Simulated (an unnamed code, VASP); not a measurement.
# Cross-check of AlRu between VASP and the unnamed code, part 2 of 2

Aim: how closely do two programs agree when they are given the same cell, functional and k mesh? The cell is taken from a series of runs on this material, whose earlier steps may have relaxed, scaled, displaced or heated it; both programs get it as it stands.

VASP 6.6.1 and the unnamed code.

So far: The structure; VASP: zone-centre phonons, LDA.

## (3) the unnamed code: zone-centre phonons, LDA

Level of this step: the unnamed code beside VASP: Kohn-Sham DFT, plane waves, LDA (unnamed code).

The unnamed code runs on its PAW soft_1 files.

The same cell, functional (in two slightly different forms), mesh and smearing now go to the unnamed code, which takes its cutoff from its data sets.

The input, input.yaml:

```yaml
crystal:
  lattice:
    - [2.8945655947, 0.0, 0.0]
    - [0.0, 2.8945655947, 0.0]
    - [0.0, 0.0, 3.0141513058]
  atoms:
    - { symbol: Al, position: [0.0, 0.0, 0.0] }
    - { symbol: Ru, position: [0.5, 0.5, 0.5] }
kpoints:
  mp_grid: { grid: [16, 16, 16] }
hamiltonian:
  xc: lda
  pseudopotentials: { kind: paw, paw: { folder: soft_1 }, xc_functional: pbe }
scf:
  occupations: { method: methfessel_paxton, width: 0.2 }
output:
  eigenvalues: true
phonons:
  method: dfpt
```

Run with:

```
$ dft run input.yaml --threads 4 --pin off --max-ram 10240MiB --backend cpu --events-out ev --progress --plain --runs-dir out
```

Numbers of over 12 decimals in the logs are rounded to 6 here.

What it wrote:

```text
zone centre: on kpoints.mp_grid the ground state, and the responses unless they are solved on pairs of k-points, stand on 729 of the mesh's 4096 k-points, reduced under 8 symmetry operations, with k and −k counted as one. Each operation leaves every solved displacement unchanged or reverses it
Engine: dft, aarch64-unknown-linux-gnu
Pseudopotentials: kind: paw
Pseudopotential: Al, paw, valence charge 3, recommended cutoff 420 eV (normal), soft_1/Al.paw
Pseudopotential: Ru, paw, valence charge 16, recommended cutoff 420 eV (normal), soft_1/Ru.paw
Functional definition: SPW92
  exchange = slater_x
  correlation = pw_c
Crystal: 2 atoms, lattice volume = 25.254 Å³
Basis set: ecut = 420 eV, 471 PW (Γ), exchange–correlation on 40×40×48 points (8 copies of the dense FFT grid, shifted against one another)
Bands: 14, of which v1, the nominal top of the filled ones, is band 10 counted from 1 (9 counted from 0)
Symmetry: 16 space group operations
k-points: 729 of 4096 (irreducible under 8 space group operations)
Non-local potential: Al, projectors of the file, l = 0: 2, l = 1: 2, l = 2: 1
Non-local potential: Ru, projectors of the file, l = 0: 3, l = 1: 2, l = 2: 2, l = 3: 1
PAW form: soft (Blöchl's): semilocal exchange-correlation on the pseudo side does not see the compensation charge
PAW frozen core: Al, regenerated for the run's functional, and the local potential with it (the file was generated under x = pbe(κ = 0.804, μ = 0.219515), c = pbe(β = 0.066725))
PAW frozen core: Ru, regenerated for the run's functional, and the local potential with it (the file was generated under x = pbe(κ = 0.804, μ = 0.219515), c = pbe(β = 0.066725))
PAW one-centre angular grid: Al, 110 points (default); XC on 64 Gauss nodes
PAW one-centre angular grid: Ru, 590 points (default); XC on 64 Gauss nodes
Initial density: superposition of atomic densities (chi_scale 0.1, normalization cell, long waves kept (reshape's long-wave potential 0.00 eV rms))
Initial wavefunctions: pseudopotential atomic-orbital guess
Functional: x = slater, c = lda
SCF iter   1: F=—  HF=-6273.530273 eV  |F-HF|=—  |Δ(HF+E_count)|=         —  Δρ=1.18e-1  dr2=4.08e0  ethr=3.10e-3  ⟨swp⟩=4.8  Hψ=49987  notcnv=0
preconditioner: auto → none  [metal: Δε(μ)=0.007 eV  Ē_g=9.216 eV  σ=0.200 eV  W_gap=0.03  n_scr=6 (ndim 8)  ℏωp=24.5 eV  f_vac=0.000  D(μ)=1.34/eV (n_scr^D=18)  sad-step TF]
SCF iter   2: F=—  HF=-6272.836056 eV  |F-HF|=—  |Δ(HF+E_count)|=   6.94e-1  S|Δr|=    0.00e0  Δρ=6.96e-2  dr2=1.49e0  ethr=3.10e-3  ⟨swp⟩=2.9  Hψ=23140  notcnv=0  defer=60
SCF iter   3: F=—  HF=-6272.474606 eV  |F-HF|=—  |Δ(HF+E_count)|=   3.61e-1  S|Δr|=    0.00e0  Δρ=4.07e-3  dr2=4.35e-3  ethr=3.10e-3  ⟨swp⟩=2.0  Hψ=16753  notcnv=0  defer=60
SCF iter   4: F=—  HF=-6272.474217 eV  |F-HF|=—  |Δ(HF+E_count)|=   3.88e-4  S|Δr|=    0.00e0  Δρ=5.22e-4  dr2=2.50e-5  ethr=2.29e-5  ⟨swp⟩=1.1  Hψ=16069  notcnv=0  defer=60
SCF iter   5: F=—  HF=-6272.474228 eV  |F-HF|=—  |Δ(HF+E_count)|=   1.03e-5  S|Δr|=    0.00e0  Δρ=1.28e-4  dr2=3.34e-6  ethr=1.31e-7  ⟨swp⟩=2.1  Hψ=16685  notcnv=0  defer=60
SCF iter   6: F=—  HF=-6272.474226 eV  |F-HF|=—  |Δ(HF+E_count)|=   2.17e-6  S|Δr|=    0.00e0  Δρ=2.96e-5  dr2=8.59e-8  ethr=1.76e-8  ⟨swp⟩=2.7  Hψ=17130  notcnv=0  defer=60
SCF iter   7: F=—  HF=-6272.474227 eV  |F-HF|=—  |Δ(HF+E_count)|=   1.56e-6  S|Δr|=    0.00e0  Δρ=3.53e-6  dr2=1.37e-9  ethr=4.52e-10  ⟨swp⟩=2.2  Hψ=17153  notcnv=0  defer=60
SCF iter   8: F=-6272.474227 eV  HF=-6272.474227 eV  |F-HF|=5.46e-12  |Δ(HF+E_count)|=  4.04e-10  S|Δr|=    0.00e0  Δρ=2.22e-7  dr2=9.60e-12  ethr=1.00e-12  ⟨swp⟩=4.5  Hψ=50937  notcnv=0
the search or the solves at the SCF's close seem to have found levels that the self-consistency loop had missed (the run counts 2). By its estimate they hold under 1e-12 electrons; where the run keeps them, the occupations were computed again with them
SCF 1 converged in 8 iterations: F = -6272.474227 eV  dr2 = 9.60e-12
  greatest PAW one-centre occupation: 1.000 electrons in one spin orbital (limit 2), on the Ru atom at site 1 (counted from 0), in its partial waves of l = 0
DFPT response loops at Γ: preconditioner auto → Kerker (q_TF=auto, 2.602 Å⁻¹) (partly filled bands, converged f_vac=0.000); β = 1.00, the filter's whole step (`scf.mixing.beta` (0.50) is not read by the response loops under this deck's `scf.mixing.preconditioner`; to damp them name `kerker` or `kerker_dos`, under which they read `scf.mixing.beta`, and type it under 1.00, their step now; both keys bind the ground state too); Broyden in place of MSR1
SCF converged after 8 iterations
Stability not checked: this state was not tested for a lower state beside it, because cold or Methfessel-Paxton smearing, or corrected tetrahedra, fill the levels in a way that the test cannot read (fill_not_monotonic; see scf.lower_state_search)
Free energy (F): -6272.474227 eV
Harris-Foulkes:  -6272.474227 eV  (|F-HF|=5.46e-12)
Internal energy: -6272.472903 eV  (E = F + TS)
E sigma→0 (E₀):  -6272.473896 eV
Entropy (-TS):   -0.001325 eV (-0.662 meV/atom)
Fermi energy:    16.905780 eV
--- Per-component energies (eV) ---
  E_band       = -106.578535
  E_kinetic    = 491.516031
  E_local      = -1762.887197  (includes V_loc(G=0)·N_el)
  E_nonlocal   = 432.136183
  E_hartree    = 638.369154
  E_xc         = -209.581432
  E_vxc        = -248.038120  (∫ρ·V_xc dr)
  E_paw        = -3829.267186  (= ΣΔE_a)
  E_vpaw       = -296.044241  (= ΣTr[D̂ρ^β])
  E_aug_tail   = 0.000612  (compensation charges beyond the density's cutoff)
  E_ewald      = -2033.386467
  E_core_change = 0.627401  (= ΣΔE_core)
  E_smearing   = -0.001325  (= −TS)
  E_closure    = -0.000000  (closes the sum)
  Σ components = -6272.474227   (vs F -6272.474227, Δ=0.00e0)
--- Band table (eV; the first three rows and the last of 729) ---
  k-point 0: bands = [... 6 lower, 12.9707, 17.0097, 17.0097, 17.2770, 22.3677, 23.6226, 23.6226, 28.0973]
  k-point 1: bands = [... 6 lower, 12.9956, 16.9236, 16.9236, 17.2854, 22.0535, 23.7698, 23.7698, 27.9006]
  k-point 2: bands = [... 6 lower, 13.0675, 16.6937, 16.6937, 17.3094, 21.3118, 24.1823, 24.1823, 27.3837]
  k-point 728: bands = [... 6 lower, 11.9626, 18.4821, 18.8184, 19.7402, 20.9606, 21.2385, 21.2385, 25.8004]
--- Phonons (Γ-DFPT): 4 representative perturbations + reference, on 729 of 4096 k-points (Σ response iterations 12) ---
  k mesh reduced under 8 symmetry operations, with k and −k counted as one. Each operation leaves every solved displacement unchanged or reverses it
  ASR residual: 1.565e-4 → 0.000e0 eV/Å²; symmetrization residual: 2.943e-6 eV/Å²
  ASR residual per site (eV/Å²): 6.19e-5 1.56e-4
  Γ frequencies (cm⁻¹): 0.00 0.00 0.00 333.81 333.81 344.52
  non-analytic LO–TO correction: not included (Born effective charges unavailable; polar crystals: no LO–TO splitting at Γ)
```

Run time: 19 s. Hardware: 4 threads of Arm Neoverse V2, shared host; peak memory 0.93 GiB.

## (4) Side by side

Known differences besides the potentials themselves: the two LDA forms differ slightly; the data sets hold 19 valence electrons in the unnamed code (on its PAW soft_1 files) and 17 in VASP; the cutoff is 420 eV in the unnamed code and 500 eV in VASP; VASP's log shows a relativistic correction to its local exchange, the unnamed code's none. Total energies have different zeros and are not compared.

Both answers:

```csv
quantity,unnamed code,VASP,difference
optical mode 1 to 2 (cm⁻¹),333.8,336.6,-0.83 %
optical mode 3 (cm⁻¹),344.5,347.6,-0.88 %
```

Modes are paired by rising frequency, not by their patterns, so a pair may set unlike modes beside each other; they are those without the splitting of longitudinal modes.

## (5) Outcome

| Item | Value |
| --- | --- |
| r.m.s. difference of the optical zone-centre modes, each program's sorted by frequency (zone-centre phonons, LDA) | 2.9 cm⁻¹ |
| difference in optical mode 3 (zone-centre phonons, LDA) | -0.9 % |

What this shows: The r.m.s. difference of the optical zone-centre modes, each program's sorted by frequency is 2.9 cm⁻¹ (zone-centre phonons, LDA). The data sets hold unlike numbers of valence electrons (19 in the unnamed code and 17 in VASP), so part of the differences may come from the potentials. Among the rows given in per cent, the largest difference of the zone-centre phonons, LDA pair is in optical mode 3, -0.9 %. Such differences can come from data sets, numerical settings and the points named under the comparisons, not from the functional's error against experiment.

[Lines on the potential files, build, host, timing and source positions are cut from VASP's logs without a mark.]

[Logs are printed without paths, hosts, clocks, repeated set-up lines and the standing remarks that a program may print on its own settings, such as how far it seeks lower states.]

[Hosts, paths, dates, database ids (printed as entryN), source tags and the programs' standing remarks are cut or masked in the printed files.]

[VASP runs that did not converge can be left out without a line of their own.]
